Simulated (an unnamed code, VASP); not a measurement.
# FeSi2 (Linzhiite): VASP beside the unnamed code, part 2 of 2

Aim: how closely do two programs agree when they are given the same cell, functional and k mesh? The structure shown is the start of the unnamed-code relaxation below; VASP solves that cell, so the two are compared at the walk's first step.

VASP 6.6.1 and the unnamed code.

So far. Step 4 (Side by side): The forces differ by 17 meV/Å r.m.s., which is 26.6 % of the r.m.s. force of 0.065 eV/Å (both taken over all components).

### 7. VASP: single point, PBEsol, start cell, pair 2

Level of this step: PBEsol, no spin polarisation; plane waves and PAW (Si, Fe) (VASP).

The same cell, functional, mesh and smearing now go to VASP, with its own data sets.

The input, INCAR:

```
SYSTEM = FeSi2
PREC = Accurate
ENCUT = 520
EDIFF = 1E-06
NELM = 120
ISMEAR = 1
SIGMA = 0.2
LREAL = .FALSE.
ALGO = Normal
GGA = PS
NBANDS = 14
LASPH = .TRUE.
LORBIT = 11
LWAVE = .FALSE.
LCHARG = .FALSE.
ISIF = 2
GGA_COMPAT = .FALSE.
KPAR = 2
```

The input, POSCAR:

```
FeSi2
1.0
    2.5951080000      0.0000000000      0.0000000000
    0.0000000000      2.5951080000      0.0000000000
    0.0000000000      0.0000000000      4.9952080000
Si Fe
2 1
Direct
    0.5000000000      0.5000000000      0.2738029127
    0.5000000000      0.5000000000      0.7261970873
    0.0000000000      0.0000000000      0.0000000000
```

The input, KPOINTS:

```
Automatic mesh
0
Gamma
16 16 8
0 0 0
```

The projector-augmented-wave data sets are Si and Fe (PBE family, release 64).

Launch:

```bash
$ mpirun -np 2 vasp_std
```

Numbers of over 12 decimals in the logs are rounded to 6 here.

The program printed:

```text
[banner, memory and clock lines left out]
running    2 mpi-ranks, on    1 nodes
[...]
[... a notice as in an earlier step ...]

 LDA part: xc-table for (Slater+PW92), standard interpolation
 POSCAR, INCAR and KPOINTS ok, starting setup
[...]
entering main loop
       N       E                     dE             d eps       ncg     rms          rms(c)
DAV:   1     0.621132685409E+02    0.62113E+02   -0.72154E+03  6420   0.118E+03
DAV:   2    -0.197765681291E+02   -0.81890E+02   -0.72561E+02  6482   0.222E+02
DAV:   3    -0.234401935257E+02   -0.36636E+01   -0.35313E+01  8480   0.524E+01
DAV:   4    -0.235188418534E+02   -0.78648E-01   -0.78536E-01  7248   0.724E+00
[...]
DAV:  12    -0.217744822559E+02    0.71075E-05   -0.31822E-05  8308   0.759E-02    0.345E-02
DAV:  13    -0.217744809619E+02    0.12939E-05   -0.80930E-06  7836   0.311E-02    0.123E-02
DAV:  14    -0.217744804325E+02    0.52940E-06   -0.66378E-07  4994   0.179E-02
   1 F= -.21774480E+02 E0= -.21774792E+02  d E =0.935101E-03
```

From OUTCAR (step 7):

```text
  Total        4.2439026      4.2439026      4.4351568      0.0000000      0.0000000     -0.0000000
  in kB      202.1210491    202.1210491    211.2297619      0.0000000      0.0000000     -0.0000000
  external PRESSURE =     205.1572867 kB  Pullay stress =       0.0000000 kB

 POSITION                                       TOTAL-FORCE (eV/Angst)
 -----------------------------------------------------------------------------------
      1.29755      1.29755      1.36770        -0.000000      0.000000      0.130303
      1.29755      1.29755      3.62751         0.000000     -0.000000     -0.130303
      0.00000      0.00000      0.00000         0.000000      0.000000     -0.000000
 -----------------------------------------------------------------------------------
    total drift:                                0.000000      0.000000     -0.000000

  FREE ENERGIE OF THE ION-ELECTRON SYSTEM (eV)
  ---------------------------------------------------
  free  energy   TOTEN  =       -21.7744804325 eV

  energy  without entropy=      -21.7754155332  energy(sigma->0) =      -21.77479213

[... 1 part as in an earlier step ...]

[... 2 further parts left out ...]
[key lines of the parts left out:]
E-fermi :  11.1662
```

The run ends at a pressure of 20.52 GPa, with forces up to 0.13 eV/Å.

### 8. Comparison

What differs besides the data sets and the points named for the pairs above, as far as they apply: the data sets hold 24 valence electrons in the unnamed code (on its PAW soft_1 files) and 16 in VASP. Total energies have different zeros and are not compared.

Forces (eV/Å; atoms numbered as in POSCAR):

```tsv
atom	unnamed code x, y, z	VASP x, y, z
Si1	0.000, 0.000, 0.098	0.000, 0.000, 0.130
Si2	0.000, 0.000, -0.098	0.000, 0.000, -0.130
Fe3	0.000, 0.000, 0.000	0.000, 0.000, 0.000
```

The forces differ by 15 meV/Å r.m.s., which is 24.7 % of the r.m.s. force of 0.061 eV/Å (both taken over all components).

### 9. The unnamed code: relaxation, PBEsol

The two programs are compared at the cell with which this relaxation starts, whose forces are those of its first step. The cell compared in this pair holds 34.37 Å³, against 33.64 Å³ for the pair before.

The structure compared here is the start of the unnamed-code relaxation; VASP solves that cell, so the two are compared at the walk's first step.

The input, input.yaml:

```yaml
crystal:
  lattice:
    - [2.616272072, 0.0, 0.0]
    - [0.0, 2.616272072, 0.0]
    - [0.0, 0.0, 5.0215608859]
  atoms:
    - { symbol: Si, position: [0.5, 0.5, 0.2732018538] }
    - { symbol: Si, position: [0.5, 0.5, 0.7267981462] }
    - { symbol: Fe, position: [0.0, 0.0, 0.0] }
kpoints:
  mp_grid: { grid: [16, 16, 8] }
hamiltonian:
  xc: pbesol
  pseudopotentials: { kind: paw, paw: { folder: soft_1 }, xc_functional: pbe }
scf:
  occupations: { method: methfessel_paxton, width: 0.2 }
output:
  forces: true
  stress: true
  eigenvalues: true
relax:
  adjacent_minimum: "off"
  f_tol: 0.001
  max_steps: 60
  cell: { stress_tol: 0.01, fix: [volume] }
```

Launch:

```bash
$ dft run input.yaml --threads 4 --pin off --max-ram 10240MiB --backend cpu --events-out ev --progress --plain --runs-dir out
```

The program printed:

```text
[...]
Crystal: 3 atoms, lattice volume = 34.372 Å³
Basis set: ecut = 420 eV, 677 PW (Γ), exchange–correlation on 36×36×72 points (8 copies of the dense FFT grid, shifted against one another)
Bands: 16, of which v1, the nominal top of the filled ones, is band 12 counted from 1 (11 counted from 0)
Symmetry: 16 space group operations
[...]
k-points: 225 of 2048
[...]
k-point 224: bands = [... 8 lower, 12.1214, 12.1214, 13.4668, 15.7238, 15.7238, 15.7718, 16.3596, 18.9628]
--- Relaxed structure (3 steps of the walk, 3 accepted, 1 SCFs on fresh bases) ---
[...]
cell:  # Å, volume = 34.3720 Å³
    - [2.613779, 0, 0]
    - [0, 2.613779, 0]
    - [0, 0, 5.031146]
  atoms:
    - { symbol: Si, position: [0.500000, 0.500000, 0.273803] }
    - { symbol: Si, position: [0.500000, 0.500000, 0.726197] }
    - { symbol: Fe, position: [0, 0, 0] }
[key lines of the parts left out:]
SCF converged after 6 iterations
Free energy (F): -5693.274056 eV
Fermi energy:    15.480035 eV
P = ⅓ Tr σ = 13.8897 GPa (138.897 kbar)
```

The job ended after 4.7 s (4 threads of Intel Xeon Platinum 8581C at 2.10GHz (Emerald Rapids), shared host; peak memory 0.5 GiB).

### 10. VASP: single point, PBEsol, start cell, pair 3

The same cell, functional, mesh and smearing now go to VASP, with its own data sets.

INCAR is that of step 7.

The input, POSCAR:

```
FeSi2
1.0
    2.6162720000      0.0000000000      0.0000000000
    0.0000000000      2.6162720000      0.0000000000
    0.0000000000      0.0000000000      5.0215610000
Si Fe
2 1
Direct
    0.5000000000      0.5000000000      0.2732018988
    0.5000000000      0.5000000000      0.7267981012
    0.0000000000      0.0000000000      0.0000000000
```

KPOINTS is that of step 7.

Launch:

```bash
$ mpirun -np 2 vasp_std
```

The program printed:

```text
[... set-up lines as in an earlier step ...]
 entering main loop
       N       E                     dE             d eps       ncg     rms          rms(c)
DAV:   1     0.631829182326E+02    0.63183E+02   -0.71603E+03  6372   0.117E+03
DAV:   2    -0.198069939107E+02   -0.82990E+02   -0.73542E+02  6482   0.222E+02
DAV:   3    -0.235289073613E+02   -0.37219E+01   -0.35825E+01  8492   0.524E+01
DAV:   4    -0.236119647548E+02   -0.83057E-01   -0.82939E-01  7194   0.740E+00
[...]
DAV:  12    -0.218536367664E+02    0.83767E-05   -0.31486E-05  8116   0.768E-02    0.324E-02
DAV:  13    -0.218536355637E+02    0.12027E-05   -0.81001E-06  7872   0.315E-02    0.121E-02
DAV:  14    -0.218536351553E+02    0.40838E-06   -0.60543E-07  4654   0.145E-02
   1 F= -.21853635E+02 E0= -.21853997E+02  d E =0.108599E-02
```

From OUTCAR (step 10):

```text
  Total        3.0904799      3.0904799      3.2760184     -0.0000000      0.0000000      0.0000000
  in kB      144.0562057    144.0562057    152.7046941     -0.0000000      0.0000000      0.0000000
  external PRESSURE =     146.9390352 kB  Pullay stress =       0.0000000 kB

 POSITION                                       TOTAL-FORCE (eV/Angst)
 -----------------------------------------------------------------------------------
      1.30814      1.30814      1.37190         0.000000      0.000000      0.123647
      1.30814      1.30814      3.64966        -0.000000     -0.000000     -0.123647
      0.00000      0.00000      0.00000         0.000000      0.000000      0.000000
 -----------------------------------------------------------------------------------
    total drift:                                0.000000      0.000000      0.000000

  FREE ENERGIE OF THE ION-ELECTRON SYSTEM (eV)
  ---------------------------------------------------
  free  energy   TOTEN  =       -21.8536351553 eV

  energy  without entropy=      -21.8547211476  energy(sigma->0) =      -21.85399715

[... 1 part as in an earlier step ...]

[... 2 further parts left out ...]
[key lines of the parts left out:]
E-fermi :  10.8728
```

The run ends at a pressure of 14.69 GPa, with forces up to 0.12 eV/Å.

### 11. Comparison

What differs besides the data sets and the points named for the pairs above, as far as they apply: the data sets hold 24 valence electrons in the unnamed code (on its PAW soft_1 files) and 16 in VASP. Total energies have different zeros and are not compared.

Forces (eV/Å; atoms numbered as in POSCAR):

```tsv
atom	unnamed code x, y, z	VASP x, y, z
Si1	0.000, 0.000, 0.095	0.000, 0.000, 0.124
Si2	0.000, 0.000, -0.095	0.000, 0.000, -0.124
Fe3	0.000, 0.000, 0.000	0.000, 0.000, 0.000
```

The forces differ by 13 meV/Å r.m.s., which is 22.8 % of the r.m.s. force of 0.058 eV/Å (both taken over all components).

### 12. Results

```
r.m.s. force difference (single point, PBEsol, start cell, pair 1) : 17 meV/Å
r.m.s. force difference (single point, PBEsol, start cell, pair 2) : 15 meV/Å
r.m.s. force difference (single point, PBEsol, start cell, pair 3) : 13 meV/Å
```

The r.m.s. force difference is 17 meV/Å (single point, PBEsol, start cell, pair 1), beyond the 12 meV/Å picked in this series as the mark of a large difference. The data sets hold unlike numbers of valence electrons (24 in the unnamed code and 16 in VASP), so part of the differences may come from the potentials. Single point, PBEsol, start cell, pair 1, VASP with the data sets Si and Fe_sv: r.m.s. force difference goes from 17 to 11 meV/Å. What causes the difference of the single point, PBEsol, start cell, pair 2 pair stays open here. What causes the difference of the single point, PBEsol, start cell, pair 3 pair stays open here. 7 further pairs of this series are not shown here. Such differences can come from data sets, numerical settings and the points named under the comparisons, not from the functional's error against experiment.

[Lines on the potential files, build, host, timing and source positions are cut from VASP's logs without a mark.]

[Logs are printed without paths, hosts, clocks, repeated set-up lines and the standing remarks that a program may print on its own settings, such as how far it seeks lower states.]

[Hosts, paths, dates, database ids (printed as entryN), source tags and the programs' standing remarks are cut or masked in the printed files.]

[VASP runs that did not converge can be left out without a line of their own.]
